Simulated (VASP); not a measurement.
# ScPt (Pm-3m) in VASP: further runs, part 2 of 2

VASP 6.6.1. The steps go on from the part before.

### Step 3. Single point, r2SCAN

File POSCAR:

```
ScPt
1.0
    3.2700000000      0.0000000000      0.0000000000
    0.0000000000      3.2700000000      0.0000000000
    0.0000000000      0.0000000000      3.2700000000
Sc Pt
1 1
Direct
    0.5000000000      0.5000000000      0.5000000000
    0.0000000000      0.0000000000      0.0000000000
```

File INCAR.step1:

```
PREC = Accurate ; ENCUT = 520
ISMEAR = 0 ; SIGMA = 0.1
LREAL = F ; LASPH = T
NELM = 100 ; NBANDS = 18
GGA = PE ; ALGO = Normal
EDIFF = 1E-4 ; LWAVE = T
LCHARG = F
```

File INCAR.step2:

```
PREC = Accurate ; ENCUT = 520
EDIFF = 1E-7 ; ISMEAR = 0
SIGMA = 0.1 ; LREAL = F
LASPH = T ; NELM = 100
ALGO = Normal ; ISIF = 2
LWAVE = F ; LCHARG = F
METAGGA = R2SCAN ; LMIXTAU = T
NBANDS = 18 ; ISTART = 1
```

File KPOINTS:

```
regular mesh
0
Gamma
  18 18 18
```

Potentials or basis: VASP PAW PBE potentials, release 64 (Sc_sv, Pt).

Command:

```bash
$ cat potpaw_PBE.64/Sc_sv/POTCAR potpaw_PBE.64/Pt/POTCAR > POTCAR
$ cp INCAR.step1 INCAR
$ mpirun -np 1 vasp_std > vasp.out
$ cp INCAR.step2 INCAR
$ mpirun -np 1 vasp_std > vasp.out
```

OUTCAR:

```text
PREC = Accurate
   ENCUT = 520
   EDIFF = 1E-7
   ISMEAR = 0
   LREAL = F
   LASPH = T
   NELM = 100
   ISIF = 2
   METAGGA = R2SCAN
   ISTART = 1

 ion  position               nearest neighbor table
   1  0.500  0.500  0.500-   2 2.83   2 2.83   2 2.83   2 2.83   2 2.83   2 2.83   2 2.83   2 2.83

   2  0.000  0.000  0.000-   1 2.83   1 2.83   1 2.83   1 2.83   1 2.83   1 2.83   1 2.83   1 2.83

  LATTYP: Found a simple cubic cell.
 ALAT       =     3.2700000000

[... 691 lines left out ...]
 [... further k-points ...]

------------------------ aborting loop because EDIFF is reached ----------------------------------------

  FORCE on cell =-STRESS in cart. coord.  units (eV):
  Direction    XX          YY          ZZ          XY          YZ          ZX
  --------------------------------------------------------------------------------------
  -------------------------------------------------------------------------------------
  Total        0.6021185      0.6021185      0.6021185      0.0000000     -0.0000000     -0.0000000
  in kB       27.5898472     27.5898472     27.5898472      0.0000000     -0.0000000     -0.0000000
  external PRESSURE =      27.5898472 kB  Pullay stress =       0.0000000 kB

 VOLUME and BASIS-vectors are now :
 -----------------------------------------------------------------------------
  energy-cutoff  :      520.00
  volume of cell :       34.97
      direct lattice vectors                 reciprocal lattice vectors
     3.270000000  0.000000000  0.000000000     0.305810398  0.000000000  0.000000000
     0.000000000  3.270000000  0.000000000     0.000000000  0.305810398  0.000000000
     0.000000000  0.000000000  3.270000000     0.000000000  0.000000000  0.305810398

 POSITION                                       TOTAL-FORCE (eV/Angst)
 -----------------------------------------------------------------------------------
      1.63500      1.63500      1.63500         0.000000      0.000000      0.000000
      0.00000      0.00000      0.00000         0.000000      0.000000      0.000000
 -----------------------------------------------------------------------------------
    total drift:                                0.000000      0.000000     -0.000000

  FREE ENERGIE OF THE ION-ELECTRON SYSTEM (eV)
  ---------------------------------------------------
  free  energy   TOTEN  =       -65.4973768202 eV

  energy  without entropy=      -65.4915579703  energy(sigma->0) =      -65.49446740
```

It took 10 min on 1 thread of Intel Xeon 8259CL, shared host; peak memory 0.27 GiB.

What came out:

- Free energy: -65.4974 eV
- Pressure: 2.8 GPa
- Band gap on the k mesh: zero (an odd number of electrons rules out a gap without spin polarisation)

Caveat: the PAW data sets were made with another functional, which shifts forces and pressure a little; spin-orbit coupling is left out, which moves the levels of the heavy elements.

### Step 4. Single point, r2SCAN

POSCAR is that of step 3.

File INCAR.step1:

```
PREC = Accurate ; ENCUT = 520
ISMEAR = 0 ; SIGMA = 0.1
LREAL = False ; LASPH = True
NELM = 60 ; NBANDS = 18
GGA = PE ; ALGO = Normal
EDIFF = 1E-4 ; LWAVE = True
LCHARG = False
```

File INCAR.step2:

```
PREC = Accurate ; ENCUT = 520
EDIFF = 1E-6 ; ISMEAR = 0
SIGMA = 0.1 ; LREAL = False
LASPH = True ; NELM = 60
ALGO = Normal ; ISIF = 2
LWAVE = False ; LCHARG = True
METAGGA = R2SCAN ; LMIXTAU = True
LELF = True ; LVHAR = True
NBANDS = 18 ; ISTART = 1
```

File KPOINTS:

```
regular mesh
0
Gamma
  22 22 22
```

Potentials or basis: VASP PAW PBE potentials, release 64 (Sc_sv, Pt).

Command:

```bash
$ cat potpaw_PBE.64/Sc_sv/POTCAR potpaw_PBE.64/Pt/POTCAR > POTCAR
$ cp INCAR.step1 INCAR
$ mpirun -np 1 vasp_std > vasp.out
$ cp INCAR.step2 INCAR
$ mpirun -np 1 vasp_std > vasp.out
```

OUTCAR:

```text
PREC = Accurate
   ENCUT = 520
   EDIFF = 1E-6
   ISMEAR = 0
   LREAL = False
   LASPH = True
   NELM = 60
   ISIF = 2
   METAGGA = R2SCAN
   ISTART = 1

 ion  position               nearest neighbor table
   1  0.500  0.500  0.500-   2 2.83   2 2.83   2 2.83   2 2.83   2 2.83   2 2.83   2 2.83   2 2.83

   2  0.000  0.000  0.000-   1 2.83   1 2.83   1 2.83   1 2.83   1 2.83   1 2.83   1 2.83   1 2.83

  LATTYP: Found a simple cubic cell.
 ALAT       =     3.2700000000

  Lattice vectors:

 A1 = (   3.2700000000,   0.0000000000,   0.0000000000)
 A2 = (   0.0000000000,   3.2700000000,   0.0000000000)
 A3 = (   0.0000000000,   0.0000000000,   3.2700000000)

Analysis of symmetry for initial positions (statically):
=====================================================================
 Subroutine PRICEL returns:
 Original cell was already a primitive cell.

 Routine SETGRP: Setting up the symmetry group for a
 simple cubic supercell.

 Subroutine GETGRP returns: Found 48 space group operations
 (whereof 48 operations were pure point group operations)
 out of a pool of 48 trial point group operations.

The static configuration has the point symmetry O_h .
[... 158 lines left out ...]

  energy without entropy =      -65.49167802  energy(sigma->0) =      -65.49447006

 E-fermi :   8.0646     XC(G=0): -12.9133

 val. band max:        8.0615714733   @ k =   0.4091   0.4091   0.3182
 cond. band min:       8.0648374664   @ k =   0.4545   0.4091   0.0909
 fundamental gap:      0.0032659931
 Fermi energy:         8.0645922125

 k-point     1 :       0.0000    0.0000    0.0000
  band No.  band energies     occupation
      1     -43.9816      2.00000
      2     -21.5394      2.00000
      3     -21.5394      2.00000
      4     -21.5394      2.00000
      5      -0.5120      2.00000
      6       2.5433      2.00000
[... 481 lines left out ...]
      5      -0.1997      2.00000
      6       2.6718      2.00000
[... 10 lines left out ...]
     17      15.6335      0.00000
     18      16.5774      0.00000

 [... further k-points ...]

------------------------ aborting loop because EDIFF is reached ----------------------------------------

  FORCE on cell =-STRESS in cart. coord.  units (eV):
  Direction    XX          YY          ZZ          XY          YZ          ZX
  --------------------------------------------------------------------------------------
  -------------------------------------------------------------------------------------
  Total        0.6000567      0.6000567      0.6000567     -0.0000000      0.0000000     -0.0000000
  in kB       27.4953716     27.4953716     27.4953716     -0.0000000      0.0000000     -0.0000000
  external PRESSURE =      27.4953716 kB  Pullay stress =       0.0000000 kB

 VOLUME and BASIS-vectors are now :
 -----------------------------------------------------------------------------
  energy-cutoff  :      520.00
  volume of cell :       34.97
      direct lattice vectors                 reciprocal lattice vectors
     3.270000000  0.000000000  0.000000000     0.305810398  0.000000000  0.000000000
     0.000000000  3.270000000  0.000000000     0.000000000  0.305810398  0.000000000
     0.000000000  0.000000000  3.270000000     0.000000000  0.000000000  0.305810398

 POSITION                                       TOTAL-FORCE (eV/Angst)
 -----------------------------------------------------------------------------------
      1.63500      1.63500      1.63500         0.000000      0.000000      0.000000
      0.00000      0.00000      0.00000         0.000000      0.000000      0.000000
 -----------------------------------------------------------------------------------
    total drift:                                0.000000      0.000000     -0.000000

  FREE ENERGIE OF THE ION-ELECTRON SYSTEM (eV)
  ---------------------------------------------------
  free  energy   TOTEN  =       -65.4972620999 eV

  energy  without entropy=      -65.4916780237  energy(sigma->0) =      -65.49447006
```

It took 15 min on 1 thread of Intel Xeon 8259CL, shared host; peak memory 0.35 GiB.

What came out:

- Free energy: -65.4973 eV
- Pressure: 2.7 GPa
- Band gap on the k mesh: zero (an odd number of electrons rules out a gap without spin polarisation)

Caveat: the PAW data sets were made with another functional, which shifts forces and pressure a little; spin-orbit coupling is left out, which moves the levels of the heavy elements.

### Step 5. Summary

| k mesh | gap on the mesh (eV) | pressure (GPa) |
| --- | --- | --- |
| 16 × 16 × 16 | none | 2.6 |
| 18 × 18 × 18 | none | 2.8 |
| 22 × 22 × 22 | none | 2.7 |

Alike in all rows: task single point; level r2SCAN; potentials or basis VASP PAW PBE potentials, release 64 (Sc_sv, Pt); no spin polarisation; cell as given; cutoff (eV) 520; smearing gaussian 0.1 eV.

Caveats: the PAW data sets were made with another functional, which shifts forces and pressure a little; spin-orbit coupling is left out, which moves the levels of the heavy elements.

Total energies depend on the potentials used, so only differences within one code and one set of settings carry meaning.
